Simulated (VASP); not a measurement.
# HfC (Fm-3m) in VASP: a series of runs, part 4 of 7

VASP 6.6.1.

### 50 Equation of state, LDA, 12.95 Å³/atom

Input file INCAR:

```
PREC = Accurate
ENCUT = 450
EDIFF = 1E-7
ISMEAR = -1
SIGMA = 0.2
LREAL = F
LASPH = T
NELM = 100
ALGO = Normal
ISIF = 2
LWAVE = F
LCHARG = F
ADDGRID = F
```

Input file KPOINTS:

```
regular mesh
0
Gamma
  13 13 13
```

Input file POSCAR:

```
HfC
1.0
    0.0000000000      2.3480212992      2.3480212992
    2.3480212992      0.0000000000      2.3480212992
    2.3480212992      2.3480212992      0.0000000000
Hf C
1 1
Direct
    0.5000000000      0.5000000000      0.5000000000
    0.0000000000      0.0000000000      0.0000000000
```

On the command line:

```
> cat potpaw_LDA.64/Hf/POTCAR potpaw_LDA.64/C/POTCAR > POTCAR
> mpirun -np 1 vasp_std > vasp.out
```

Run time: 44 s. Hardware: 1 thread of AMD EPYC, shared host; peak memory 0.1 GiB.

The run converged, but some of its settings lie outside the range that counts as converged, so its numbers aren't taken as properties of the crystal.

What came out:

```yaml
Free_energy: -22.8777 eV
Band_gap_on_the_k_mesh: none (metal or under the smearing width)
```

Caveat: the cutoff is under 1.25 times the usual one of these potentials, so pressure, stress and relaxed cells hold a basis-set (Pulay) error.

### 51 Equation of state, LDA, 12.19 Å³/atom

Edit INCAR of step 50 so:

```diff
@@ -4,3 +4,3 @@
 ISMEAR = -1
-SIGMA = 0.2
+SIGMA = 0.1
 LREAL = F
```

KPOINTS is that of step 50.

Input file POSCAR:

```
HfC
1.0
    0.0000000000      2.3015135458      2.3015135458
    2.3015135458      0.0000000000      2.3015135458
    2.3015135458      2.3015135458      0.0000000000
Hf C
1 1
Direct
    0.5000000000      0.5000000000      0.5000000000
    0.0000000000      0.0000000000      0.0000000000
```

Potentials or basis: VASP PAW LDA potentials, release 64 (Hf, C).

On the command line:

```
> cat potpaw_LDA.64/Hf/POTCAR potpaw_LDA.64/C/POTCAR > POTCAR
> mpirun -np 1 vasp_std > vasp.out
```

It took 47 s on 1 thread of AMD EPYC, shared host; peak memory 0.1 GiB.

The run converged, but some of its settings lie outside the range that counts as converged, so its numbers aren't taken as properties of the crystal.

What came out:

* Free energy: -22.9695 eV
* Band gap on the k mesh: none (metal or under the smearing width)

Caveat: the cutoff is under 1.25 times the usual one of these potentials, so pressure, stress and relaxed cells hold a basis-set (Pulay) error.

### 52 Equation of state, LDA, 12.95 Å³/atom

INCAR is that of step 51.

KPOINTS is that of step 51.

Input file POSCAR:

```
HfC
1.0
    0.0000000000      2.3480212992      2.3480212992
    2.3480212992      0.0000000000      2.3480212992
    2.3480212992      2.3480212992      0.0000000000
Hf C
1 1
Direct
    0.5000000000      0.5000000000      0.5000000000
    0.0000000000      0.0000000000      0.0000000000
```

On the command line:

```
> cat potpaw_LDA.64/Hf/POTCAR potpaw_LDA.64/C/POTCAR > POTCAR
> mpirun -np 1 vasp_std > vasp.out
```

Run time: 39 s. Hardware: 1 thread of AMD EPYC, shared host; peak memory 0.1 GiB.

These settings aren't checked as converged: the numbers below hold their error.

Results:

```yaml
Free_energy: -22.8620 eV
Band_gap_on_the_k_mesh: none (metal or under the smearing width)
```

Caveat: the cutoff is under 1.25 times the usual one of these potentials, so pressure, stress and relaxed cells hold a basis-set (Pulay) error.

### 53 Equation of state, LDA, 12.19 Å³/atom

Edit INCAR of step 52 so:

```diff
@@ -4,3 +4,3 @@
 ISMEAR = -1
-SIGMA = 0.1
+SIGMA = 0.05
 LREAL = F
```

KPOINTS is that of step 52.

Input file POSCAR:

```
HfC
1.0
    0.0000000000      2.3015135458      2.3015135458
    2.3015135458      0.0000000000      2.3015135458
    2.3015135458      2.3015135458      0.0000000000
Hf C
1 1
Direct
    0.5000000000      0.5000000000      0.5000000000
    0.0000000000      0.0000000000      0.0000000000
```

On the command line:

```
> cat potpaw_LDA.64/Hf/POTCAR potpaw_LDA.64/C/POTCAR > POTCAR
> mpirun -np 1 vasp_std > vasp.out
```

It took 42 s on 1 thread of AMD EPYC, shared host; peak memory 0.11 GiB.

The run converged, but some of its settings lie outside the range that counts as converged, so its numbers aren't taken as properties of the crystal.

Results:

```yaml
Free_energy: -22.9660 eV
Band_gap_on_the_k_mesh: none (metal or under the smearing width)
```

Caveat: the cutoff is under 1.25 times the usual one of these potentials, so pressure, stress and relaxed cells hold a basis-set (Pulay) error.

### 54 Equation of state, LDA, 12.95 Å³/atom

INCAR is that of step 53.

KPOINTS is that of step 53.

Input file POSCAR:

```
HfC
1.0
    0.0000000000      2.3480212992      2.3480212992
    2.3480212992      0.0000000000      2.3480212992
    2.3480212992      2.3480212992      0.0000000000
Hf C
1 1
Direct
    0.5000000000      0.5000000000      0.5000000000
    0.0000000000      0.0000000000      0.0000000000
```

Potentials or basis: VASP PAW LDA potentials, release 64 (Hf, C).

On the command line:

```
> cat potpaw_LDA.64/Hf/POTCAR potpaw_LDA.64/C/POTCAR > POTCAR
> mpirun -np 1 vasp_std > vasp.out
```

Run time: 37 s. Hardware: 1 thread of AMD EPYC, shared host; peak memory 0.11 GiB.

The run converged, but some of its settings lie outside the range that counts as converged, so its numbers aren't taken as properties of the crystal.

Results:

```yaml
Free_energy: -22.8585 eV
Band_gap_on_the_k_mesh: none (metal or under the smearing width)
```

Caveat: the cutoff is under 1.25 times the usual one of these potentials, so pressure, stress and relaxed cells hold a basis-set (Pulay) error.

### 55 Equation of state, LDA, 12.19 Å³/atom

Edit INCAR of step 54 so:

```diff
@@ -4,3 +4,3 @@
 ISMEAR = -1
-SIGMA = 0.05
+SIGMA = 0.02
 LREAL = F
```

KPOINTS is that of step 54.

Input file POSCAR:

```
HfC
1.0
    0.0000000000      2.3015135458      2.3015135458
    2.3015135458      0.0000000000      2.3015135458
    2.3015135458      2.3015135458      0.0000000000
Hf C
1 1
Direct
    0.5000000000      0.5000000000      0.5000000000
    0.0000000000      0.0000000000      0.0000000000
```

On the command line:

```
> cat potpaw_LDA.64/Hf/POTCAR potpaw_LDA.64/C/POTCAR > POTCAR
> mpirun -np 1 vasp_std > vasp.out
```

Run time: 42 s. Hardware: 1 thread of AMD EPYC, shared host; peak memory 0.11 GiB.

The run converged, but some of its settings lie outside the range that counts as converged, so its numbers aren't taken as properties of the crystal.

Results:

- Free energy: -22.9648 eV
- Band gap on the k mesh: none (metal or under the smearing width)

Caveat: the cutoff is under 1.25 times the usual one of these potentials, so pressure, stress and relaxed cells hold a basis-set (Pulay) error.

### 56 Equation of state, LDA, 12.95 Å³/atom

INCAR is that of step 55.

KPOINTS is that of step 55.

Input file POSCAR:

```
HfC
1.0
    0.0000000000      2.3480212992      2.3480212992
    2.3480212992      0.0000000000      2.3480212992
    2.3480212992      2.3480212992      0.0000000000
Hf C
1 1
Direct
    0.5000000000      0.5000000000      0.5000000000
    0.0000000000      0.0000000000      0.0000000000
```

On the command line:

```
> cat potpaw_LDA.64/Hf/POTCAR potpaw_LDA.64/C/POTCAR > POTCAR
> mpirun -np 1 vasp_std > vasp.out
```

Wall time 34 s (1 thread of AMD EPYC, shared host); peak memory 0.11 GiB.

The run converged, but some of its settings lie outside the range that counts as converged, so its numbers aren't taken as properties of the crystal.

What came out:

| Item | Value |
| --- | --- |
| Free energy | -22.8573 eV |
| Band gap on the k mesh | none (metal or under the smearing width) |

Caveat: the cutoff is under 1.25 times the usual one of these potentials, so pressure, stress and relaxed cells hold a basis-set (Pulay) error.

### 57 Equation of state, LDA, 12.19 Å³/atom

Input file INCAR:

```
PREC = Low
ENCUT = 450
EDIFF = 1E-7
ISMEAR = -1
SIGMA = 0.15
LREAL = F
LASPH = T
NELM = 100
ALGO = Normal
ISIF = 2
LWAVE = F
LCHARG = F
ADDGRID = F
```

KPOINTS is that of step 56.

Input file POSCAR:

```
HfC
1.0
    0.0000000000      2.3015135458      2.3015135458
    2.3015135458      0.0000000000      2.3015135458
    2.3015135458      2.3015135458      0.0000000000
Hf C
1 1
Direct
    0.5000000000      0.5000000000      0.5000000000
    0.0000000000      0.0000000000      0.0000000000
```

Potentials or basis: VASP PAW LDA potentials, release 64 (Hf, C).

On the command line:

```
> cat potpaw_LDA.64/Hf/POTCAR potpaw_LDA.64/C/POTCAR > POTCAR
> mpirun -np 1 vasp_std > vasp.out
```

Wall time 24 s (1 thread of AMD EPYC, shared host); peak memory 0.09 GiB.

These settings aren't checked as converged: the numbers below hold their error.

Results:

```yaml
Free_energy: -22.9759 eV
Band_gap_on_the_k_mesh: none (metal or under the smearing width)
```

Caveat: the cutoff is under 1.25 times the usual one of these potentials, so pressure, stress and relaxed cells hold a basis-set (Pulay) error.

### 58 Equation of state, LDA, 12.95 Å³/atom

INCAR is that of step 57.

KPOINTS is that of step 57.

Input file POSCAR:

```
HfC
1.0
    0.0000000000      2.3480212992      2.3480212992
    2.3480212992      0.0000000000      2.3480212992
    2.3480212992      2.3480212992      0.0000000000
Hf C
1 1
Direct
    0.5000000000      0.5000000000      0.5000000000
    0.0000000000      0.0000000000      0.0000000000
```

On the command line:

```
> cat potpaw_LDA.64/Hf/POTCAR potpaw_LDA.64/C/POTCAR > POTCAR
> mpirun -np 1 vasp_std > vasp.out
```

Wall time 20 s (1 thread of AMD EPYC, shared host); peak memory 0.08 GiB.

These settings aren't checked as converged: the numbers below hold their error.

Results:

```
Free energy            : -22.8687 eV
Band gap on the k mesh : none (metal or under the smearing width)
```

Caveat: the cutoff is under 1.25 times the usual one of these potentials, so pressure, stress and relaxed cells hold a basis-set (Pulay) error.

### 59 Equation of state, LDA, 12.19 Å³/atom

Edit INCAR of step 58 so:

```diff
@@ -1,2 +1,2 @@
-PREC = Low
+PREC = Normal
 ENCUT = 450
```

KPOINTS is that of step 58.

Input file POSCAR:

```
HfC
1.0
    0.0000000000      2.3015135458      2.3015135458
    2.3015135458      0.0000000000      2.3015135458
    2.3015135458      2.3015135458      0.0000000000
Hf C
1 1
Direct
    0.5000000000      0.5000000000      0.5000000000
    0.0000000000      0.0000000000      0.0000000000
```

On the command line:

```
> cat potpaw_LDA.64/Hf/POTCAR potpaw_LDA.64/C/POTCAR > POTCAR
> mpirun -np 1 vasp_std > vasp.out
```

Wall time 20 s (1 thread of AMD EPYC, shared host); peak memory 0.09 GiB.

The run converged, but some of its settings lie outside the range that counts as converged, so its numbers aren't taken as properties of the crystal.

Results:

```yaml
Free_energy: -22.9756 eV
Band_gap_on_the_k_mesh: none (metal or under the smearing width)
```

Caveat: the cutoff is under 1.25 times the usual one of these potentials, so pressure, stress and relaxed cells hold a basis-set (Pulay) error.

### 60 Equation of state, LDA, 12.95 Å³/atom

INCAR is that of step 59.

KPOINTS is that of step 59.

Input file POSCAR:

```
HfC
1.0
    0.0000000000      2.3480212992      2.3480212992
    2.3480212992      0.0000000000      2.3480212992
    2.3480212992      2.3480212992      0.0000000000
Hf C
1 1
Direct
    0.5000000000      0.5000000000      0.5000000000
    0.0000000000      0.0000000000      0.0000000000
```

Potentials or basis: VASP PAW LDA potentials, release 64 (Hf, C).

On the command line:

```
> cat potpaw_LDA.64/Hf/POTCAR potpaw_LDA.64/C/POTCAR > POTCAR
> mpirun -np 1 vasp_std > vasp.out
```

Run time: 20 s. Hardware: 1 thread of AMD EPYC, shared host; peak memory 0.09 GiB.

The run converged, but some of its settings lie outside the range that counts as converged, so its numbers aren't taken as properties of the crystal.

What came out:

```yaml
Free_energy: -22.8684 eV
Band_gap_on_the_k_mesh: none (metal or under the smearing width)
```

Caveat: the cutoff is under 1.25 times the usual one of these potentials, so pressure, stress and relaxed cells hold a basis-set (Pulay) error.

### 61 Equation of state, LDA, 12.19 Å³/atom

Input file INCAR:

```
PREC = Accurate
ENCUT = 450
EDIFF = 1E-7
ISMEAR = -1
SIGMA = 0.15
LREAL = Auto
LASPH = T
NELM = 100
ALGO = Normal
ISIF = 2
LWAVE = F
LCHARG = F
ADDGRID = F
```

KPOINTS is that of step 60.

Input file POSCAR:

```
HfC
1.0
    0.0000000000      2.3015135458      2.3015135458
    2.3015135458      0.0000000000      2.3015135458
    2.3015135458      2.3015135458      0.0000000000
Hf C
1 1
Direct
    0.5000000000      0.5000000000      0.5000000000
    0.0000000000      0.0000000000      0.0000000000
```

On the command line:

```
> cat potpaw_LDA.64/Hf/POTCAR potpaw_LDA.64/C/POTCAR > POTCAR
> mpirun -np 1 vasp_std > vasp.out
```

Wall time 64 s (1 thread of AMD EPYC, shared host); peak memory 0.1 GiB.

The run converged, but some of its settings lie outside the range that counts as converged, so its numbers aren't taken as properties of the crystal.

What came out:

- Free energy: -22.9763 eV
- Band gap on the k mesh: none (metal or under the smearing width)

Caveat: the cutoff is under 1.25 times the usual one of these potentials, so pressure, stress and relaxed cells hold a basis-set (Pulay) error.

### 62 Equation of state, LDA, 12.95 Å³/atom

INCAR is that of step 61.

KPOINTS is that of step 61.

Input file POSCAR:

```
HfC
1.0
    0.0000000000      2.3480212992      2.3480212992
    2.3480212992      0.0000000000      2.3480212992
    2.3480212992      2.3480212992      0.0000000000
Hf C
1 1
Direct
    0.5000000000      0.5000000000      0.5000000000
    0.0000000000      0.0000000000      0.0000000000
```

On the command line:

```
> cat potpaw_LDA.64/Hf/POTCAR potpaw_LDA.64/C/POTCAR > POTCAR
> mpirun -np 1 vasp_std > vasp.out
```

It took 66 s on 1 thread of AMD EPYC, shared host; peak memory 0.1 GiB.

The run converged, but some of its settings lie outside the range that counts as converged, so its numbers aren't taken as properties of the crystal.

Results:

```yaml
Free_energy: -22.8691 eV
Band_gap_on_the_k_mesh: none (metal or under the smearing width)
```

Caveat: the cutoff is under 1.25 times the usual one of these potentials, so pressure, stress and relaxed cells hold a basis-set (Pulay) error.

### 63 Equation of state, LDA, 12.19 Å³/atom

Edit INCAR of step 62 so:

```diff
@@ -2,6 +2,6 @@
 ENCUT = 450
-EDIFF = 1E-7
+EDIFF = 0.01
 ISMEAR = -1
 SIGMA = 0.15
-LREAL = Auto
+LREAL = F
 LASPH = T
```

KPOINTS is that of step 62.

Input file POSCAR:

```
HfC
1.0
    0.0000000000      2.3015135458      2.3015135458
    2.3015135458      0.0000000000      2.3015135458
    2.3015135458      2.3015135458      0.0000000000
Hf C
1 1
Direct
    0.5000000000      0.5000000000      0.5000000000
    0.0000000000      0.0000000000      0.0000000000
```

Potentials or basis: VASP PAW LDA potentials, release 64 (Hf, C).

On the command line:

```
> cat potpaw_LDA.64/Hf/POTCAR potpaw_LDA.64/C/POTCAR > POTCAR
> mpirun -np 1 vasp_std > vasp.out
```

Run time: 23 s. Hardware: 1 thread of AMD EPYC, shared host; peak memory 0.11 GiB.

The run converged, but some of its settings lie outside the range that counts as converged, so its numbers aren't taken as properties of the crystal.

Results:

```yaml
Free_energy: -22.9756 eV
Band_gap_on_the_k_mesh: none (metal or under the smearing width)
```

Caveat: the cutoff is under 1.25 times the usual one of these potentials, so pressure, stress and relaxed cells hold a basis-set (Pulay) error.

### 64 Equation of state, LDA, 12.95 Å³/atom

INCAR is that of step 63.

KPOINTS is that of step 63.

Input file POSCAR:

```
HfC
1.0
    0.0000000000      2.3480212992      2.3480212992
    2.3480212992      0.0000000000      2.3480212992
    2.3480212992      2.3480212992      0.0000000000
Hf C
1 1
Direct
    0.5000000000      0.5000000000      0.5000000000
    0.0000000000      0.0000000000      0.0000000000
```

On the command line:

```
> cat potpaw_LDA.64/Hf/POTCAR potpaw_LDA.64/C/POTCAR > POTCAR
> mpirun -np 1 vasp_std > vasp.out
```

It took 21 s on 1 thread of AMD EPYC, shared host; peak memory 0.11 GiB.

The run converged, but some of its settings lie outside the range that counts as converged, so its numbers aren't taken as properties of the crystal.

What came out:

```yaml
Free_energy: -22.8684 eV
Band_gap_on_the_k_mesh: none (metal or under the smearing width)
```

Caveat: the cutoff is under 1.25 times the usual one of these potentials, so pressure, stress and relaxed cells hold a basis-set (Pulay) error.

### 65 Equation of state, LDA, 12.19 Å³/atom

Edit INCAR of step 64 so:

```diff
@@ -2,3 +2,3 @@
 ENCUT = 450
-EDIFF = 0.01
+EDIFF = 0.001
 ISMEAR = -1
```

KPOINTS is that of step 64.

Input file POSCAR:

```
HfC
1.0
    0.0000000000      2.3015135458      2.3015135458
    2.3015135458      0.0000000000      2.3015135458
    2.3015135458      2.3015135458      0.0000000000
Hf C
1 1
Direct
    0.5000000000      0.5000000000      0.5000000000
    0.0000000000      0.0000000000      0.0000000000
```

On the command line:

```
> cat potpaw_LDA.64/Hf/POTCAR potpaw_LDA.64/C/POTCAR > POTCAR
> mpirun -np 1 vasp_std > vasp.out
```

Run time: 25 s. Hardware: 1 thread of AMD EPYC, shared host; peak memory 0.11 GiB.

These settings aren't checked as converged: the numbers below hold their error.

Results:

- Free energy: -22.9755 eV
- Band gap on the k mesh: none (metal or under the smearing width)

Caveat: the cutoff is under 1.25 times the usual one of these potentials, so pressure, stress and relaxed cells hold a basis-set (Pulay) error.

### 66 Equation of state, LDA, 12.95 Å³/atom

INCAR is that of step 65.

KPOINTS is that of step 65.

Input file POSCAR:

```
HfC
1.0
    0.0000000000      2.3480212992      2.3480212992
    2.3480212992      0.0000000000      2.3480212992
    2.3480212992      2.3480212992      0.0000000000
Hf C
1 1
Direct
    0.5000000000      0.5000000000      0.5000000000
    0.0000000000      0.0000000000      0.0000000000
```

Potentials or basis: VASP PAW LDA potentials, release 64 (Hf, C).

On the command line:

```
> cat potpaw_LDA.64/Hf/POTCAR potpaw_LDA.64/C/POTCAR > POTCAR
> mpirun -np 1 vasp_std > vasp.out
```

It took 25 s on 1 thread of AMD EPYC, shared host; peak memory 0.11 GiB.

These settings aren't checked as converged: the numbers below hold their error.

What came out:

- Free energy: -22.8683 eV
- Band gap on the k mesh: none (metal or under the smearing width)

Caveat: the cutoff is under 1.25 times the usual one of these potentials, so pressure, stress and relaxed cells hold a basis-set (Pulay) error.

### 67 Equation of state, LDA, 12.19 Å³/atom

Edit INCAR of step 66 so:

```diff
@@ -2,3 +2,3 @@
 ENCUT = 450
-EDIFF = 0.001
+EDIFF = 1E-4
 ISMEAR = -1
```

KPOINTS is that of step 66.

Input file POSCAR:

```
HfC
1.0
    0.0000000000      2.3015135458      2.3015135458
    2.3015135458      0.0000000000      2.3015135458
    2.3015135458      2.3015135458      0.0000000000
Hf C
1 1
Direct
    0.5000000000      0.5000000000      0.5000000000
    0.0000000000      0.0000000000      0.0000000000
```

On the command line:

```
> cat potpaw_LDA.64/Hf/POTCAR potpaw_LDA.64/C/POTCAR > POTCAR
> mpirun -np 1 vasp_std > vasp.out
```

Wall time 27 s (1 thread of AMD EPYC, shared host); peak memory 0.1 GiB.

The run converged, but some of its settings lie outside the range that counts as converged, so its numbers aren't taken as properties of the crystal.

What came out:

| Item | Value |
| --- | --- |
| Free energy | -22.9755 eV |
| Band gap on the k mesh | none (metal or under the smearing width) |

Caveat: the cutoff is under 1.25 times the usual one of these potentials, so pressure, stress and relaxed cells hold a basis-set (Pulay) error.

### 68 Equation of state, LDA, 12.95 Å³/atom

INCAR is that of step 67.

KPOINTS is that of step 67.

Input file POSCAR:

```
HfC
1.0
    0.0000000000      2.3480212992      2.3480212992
    2.3480212992      0.0000000000      2.3480212992
    2.3480212992      2.3480212992      0.0000000000
Hf C
1 1
Direct
    0.5000000000      0.5000000000      0.5000000000
    0.0000000000      0.0000000000      0.0000000000
```

On the command line:

```
> cat potpaw_LDA.64/Hf/POTCAR potpaw_LDA.64/C/POTCAR > POTCAR
> mpirun -np 1 vasp_std > vasp.out
```

It took 27 s on 1 thread of AMD EPYC, shared host; peak memory 0.1 GiB.

These settings aren't checked as converged: the numbers below hold their error.

What came out:

```
Free energy            : -22.8683 eV
Band gap on the k mesh : none (metal or under the smearing width)
```

Caveat: the cutoff is under 1.25 times the usual one of these potentials, so pressure, stress and relaxed cells hold a basis-set (Pulay) error.

### 69 Equation of state, LDA, 12.19 Å³/atom

Edit INCAR of step 68 so:

```diff
@@ -2,3 +2,3 @@
 ENCUT = 450
-EDIFF = 1E-4
+EDIFF = 1E-5
 ISMEAR = -1
```

KPOINTS is that of step 68.

Input file POSCAR:

```
HfC
1.0
    0.0000000000      2.3015135458      2.3015135458
    2.3015135458      0.0000000000      2.3015135458
    2.3015135458      2.3015135458      0.0000000000
Hf C
1 1
Direct
    0.5000000000      0.5000000000      0.5000000000
    0.0000000000      0.0000000000      0.0000000000
```

Potentials or basis: VASP PAW LDA potentials, release 64 (Hf, C).

On the command line:

```
> cat potpaw_LDA.64/Hf/POTCAR potpaw_LDA.64/C/POTCAR > POTCAR
> mpirun -np 1 vasp_std > vasp.out
```

Wall time 28 s (1 thread of AMD EPYC, shared host); peak memory 0.1 GiB.

These settings aren't checked as converged: the numbers below hold their error.

Results:

```
Free energy            : -22.9755 eV
Band gap on the k mesh : none (metal or under the smearing width)
```

Caveat: the cutoff is under 1.25 times the usual one of these potentials, so pressure, stress and relaxed cells hold a basis-set (Pulay) error.

[end of part 4 of 7]
